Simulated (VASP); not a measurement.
# KScSe2 with PBE: from relaxation to properties, part 2 of 2

What structure does KScSe2 take at this level, and what are its properties? The cell is invented: it takes the structure of a Materials Project entry for ScAgSe2 (space group 164 there), with some of its atoms replaced by other elements, volume scaled by an estimate. It may not be a known or stable phase.

VASP 6.6.1, plane waves and PAW; the level of theory is named at each step.

So far, gap on the k-mesh (eV): step 2 (rough relaxation of the start cell) 1.45; step 3 (relaxing cell and atoms (PBE)) 1.41; step 4 (single point with fields (PBE)) 1.41; step 6 (total and projected DOS (PBE)) 1.42; step 8 (starting orbitals for the hybrid) 1.38.

### 9. Band structure (HSE06)

This step: HSE06; plane waves and PAW (Se, Sc_sv, K_sv); invented cell (VASP 6.6.1).

HSE06 mixes in a quarter of exact exchange at short range, at far higher cost; in semiconductors this cures much of the gap error, while metals seldom gain.

The input, INCAR:

```
SYSTEM = KScSe2
PREC = Accurate
ENCUT = 400
EDIFF = 1E-06
NELM = 100
ISMEAR = -1
SIGMA = 0.05
LREAL = .FALSE.
ALGO = Normal
LHFCALC = .TRUE.
AEXX = 0.25
GGA = PE
HFSCREEN = 0.2
LASPH = .TRUE.
NBANDS = 22
PRECFOCK = Fast
LORBIT = 11
LWAVE = .FALSE.
LCHARG = .FALSE.
KPAR = 2
```

The input, POSCAR:

```
KScSe2
1.0
    3.9936107685      0.0000000000      0.0000000000
   -1.9968053843      3.4585680172      0.0000000000
    0.0000000000      0.0000000000      7.7827775027
Se Sc K
2 1 1
Direct
    0.3333333300      0.6666666700      0.1935507779
    0.6666666700      0.3333333300      0.8064492221
    0.0000000000      0.0000000000      0.0000000000
    0.0000000000      0.0000000000      0.5000000000
```

The input, KPOINTS:

```
Automatic mesh
0
Gamma
4 4 2
0 0 0
```

The input, KPOINTS_OPT:

```
Line mode
6
Line-mode
Reciprocal
  0.00000000   0.00000000   0.00000000 GAMMA
  0.50000000   0.00000000   0.00000000 M

  0.50000000   0.00000000   0.00000000 M
  0.33333333   0.33333333   0.00000000 K

  0.33333333   0.33333333   0.00000000 K
  0.00000000   0.00000000   0.00000000 GAMMA

  0.00000000   0.00000000   0.00000000 GAMMA
  0.00000000   0.00000000   0.50000000 A

  0.00000000   0.00000000   0.50000000 A
  0.50000000   0.00000000   0.50000000 L

  0.50000000   0.00000000   0.50000000 L
  0.33333333   0.33333333   0.50000000 H

  0.33333333   0.33333333   0.50000000 H
  0.00000000   0.00000000   0.50000000 A

  0.50000000   0.00000000   0.50000000 L
  0.50000000   0.00000000   0.00000000 M

  0.33333333   0.33333333   0.00000000 K
  0.33333333   0.33333333   0.50000000 H
```

Potentials, in the order of the species: Se, Sc_sv and K_sv (PBE family, release 64).

The WAVECAR or CHGCAR of an earlier step is read.

The run is started by

```console
$ mpirun -np 2 vasp_std
```

Run time: 27 min. Hardware: 2 MPI ranks of AMD EPYC 7R43, shared host; peak memory 0.57 GiB; 54 min of CPU time.

The k-mesh is coarse for exact exchange; levels may shift by about 0.1 eV on a finer one.

Numbers from this step:

- SCF cycles: 10
- free energy (TOTEN): -24.67 eV
- Fermi energy: 2.795 eV
- least gap on mesh and path: 2.418 eV
- least direct gap on mesh and path: 2.858 eV

Electronic bands along the path, in eV, zero at the valence-band top; v1 is the highest filled band, c1 the lowest empty one:

```csv
point,v4,v3,v2,v1,c1,c2,c3,c4
Γ,-1.80,-0.66,0.00,0.00,2.86,3.09,3.09,3.99
0.60 of the way,-2.42,-1.74,-0.97,-0.94,2.66,3.80,3.89,4.51
M,-2.03,-1.73,-1.64,-1.27,2.42,4.02,4.08,4.58
0.60 of the way,-2.49,-1.88,-1.73,-1.70,3.10,3.94,3.94,4.54
K,-3.15,-1.89,-1.76,-1.76,3.37,3.92,3.92,4.50
0.60 of the way,-1.99,-1.78,-0.84,-0.69,3.04,3.41,3.71,4.40
Γ,-1.80,-0.66,0.00,0.00,2.86,3.09,3.09,3.99
0.40 of the way,-1.79,-0.98,-0.03,-0.03,3.09,3.09,3.09,4.23
A,-1.77,-1.59,-0.09,-0.09,3.11,3.11,3.40,4.87
0.60 of the way,-2.12,-1.71,-1.01,-0.98,2.67,3.82,3.88,4.26
L,-1.78,-1.72,-1.67,-1.33,2.52,4.03,4.12,4.99
0.60 of the way,-2.40,-2.00,-1.77,-1.69,3.15,3.94,3.96,4.44
H,-3.12,-2.15,-1.78,-1.78,3.47,3.87,3.87,4.63
0.40 of the way,-2.15,-2.02,-1.51,-1.06,3.26,3.35,4.01,4.39
A,-1.77,-1.59,-0.09,-0.09,3.11,3.11,3.40,4.87
jump to L,-1.78,-1.72,-1.67,-1.33,2.52,4.03,4.12,4.99
0.40 of the way,-1.86,-1.69,-1.69,-1.31,2.49,4.03,4.11,4.77
M,-2.03,-1.73,-1.64,-1.27,2.42,4.02,4.08,4.58
jump to K,-3.15,-1.89,-1.76,-1.76,3.37,3.92,3.92,4.50
0.40 of the way,-3.14,-1.98,-1.77,-1.77,3.41,3.90,3.90,4.54
H,-3.12,-2.15,-1.78,-1.78,3.47,3.87,3.87,4.63
```

Of the projections kept (Se, Sc, K), the largest for each band there; the rest of the weight can lie on other orbitals:

```csv
point,v4,v3,v2,v1,c1,c2,c3,c4
Γ,Se 0.65,Se 0.95,Se 0.96,Se 0.96,Sc 0.86,Sc 0.97,Sc 0.97,Sc 0.49
M,Se 0.74,Se 0.68,Se 0.90,Se 0.91,Sc 0.89,Sc 0.99,Sc 0.96,Sc 0.75
K,Se 0.81,Se 0.87,Se 0.77,Se 0.77,Sc 0.95,Sc 0.92,Sc 0.92,Sc 0.87
Γ,Se 0.65,Se 0.95,Se 0.96,Se 0.96,Sc 0.86,Sc 0.97,Sc 0.97,Sc 0.49
A,Se 0.64,Se 0.93,Se 0.96,Se 0.96,Sc 0.97,Sc 0.97,Sc 0.91,Se 0.49
L,Se 0.73,Se 0.92,Se 0.68,Se 0.91,Sc 0.90,Sc 0.99,Sc 0.98,K 0.74
```

Force by atom:

```csv
atom,x (eV/Å),y (eV/Å),z (eV/Å),size
Se1,0.0000,0.0000,-0.0996,0.0996
Se2,0.0000,0.0000,0.0996,0.0996
Sc3,0.0000,0.0000,0.0000,0.0000
K4,0.0000,0.0000,0.0000,0.0000
```

The gap moves by +1.01 eV against PBE, which ran on another mesh.

### 10. Summary of results

```yaml
relaxed_volume: 26.87 Å³/atom
relaxed_conventional_cell_a_b_c: 3.994, 3.994, 7.783 Å; angles 90.0, 90.0, 120.0°
space_group_after_relaxing_within_0p02_a: P-3m1 (No. 164)
band_gap: 1.41 eV, indirect (least direct gap of that run 1.79 eV)
gap_among_the_points_of_the_dos_mesh_alone_an_upper_bound: 1.42 eV
band_gap_tb_mbj: 2.17 eV, indirect (least direct gap of that run 2.61 eV)
band_gap_hse06: 2.42 eV, indirect (least direct gap of that run 2.86 eV)
```

With PBE, KScSe2 relaxes to 26.87 Å³/atom in space group P-3m1 (held by the symmetry of the run) and has an indirect gap of 1.41 eV (2.42 eV with HSE06). Bands along the symmetry lines (PBE): The path shows an indirect gap of 1.41 eV (valence top at Γ, conduction bottom at M). The least direct gap is 1.79 eV. Band structure (TB-mBJ): The path shows an indirect gap of 2.17 eV (valence top at Γ, conduction bottom at M). The least direct gap is 2.61 eV. Band structure (HSE06): On this path the gap is indirect, 2.42 eV, with the valence top at Γ and the conduction bottom at M. The least direct gap is 2.86 eV. The other levels ran on the cell relaxed with PBE, and without spin-orbit coupling unless named. Semilocal functionals usually underestimate gaps. Spin-orbit coupling is left out; it would split some degenerate bands. No search among competing phases was made. All values are for a static lattice at zero temperature.

[Lines on the potential files, build, host, timing and source positions are cut from VASP's logs without a mark.]

[Logs are printed without paths, hosts, clocks, repeated set-up lines and the standing remarks that a program may print on its own settings, such as how far it seeks lower states.]

[Hosts, paths, dates, database ids (printed as entryN), source tags and the programs' standing remarks are cut or masked in the printed files.]

[A measured line is paired with the nearest computed mode of its activity, which favours agreement.]

[In band tables of VASP the shares of atoms and orbitals are scaled to a sum of 1 inside the atoms' spheres.]
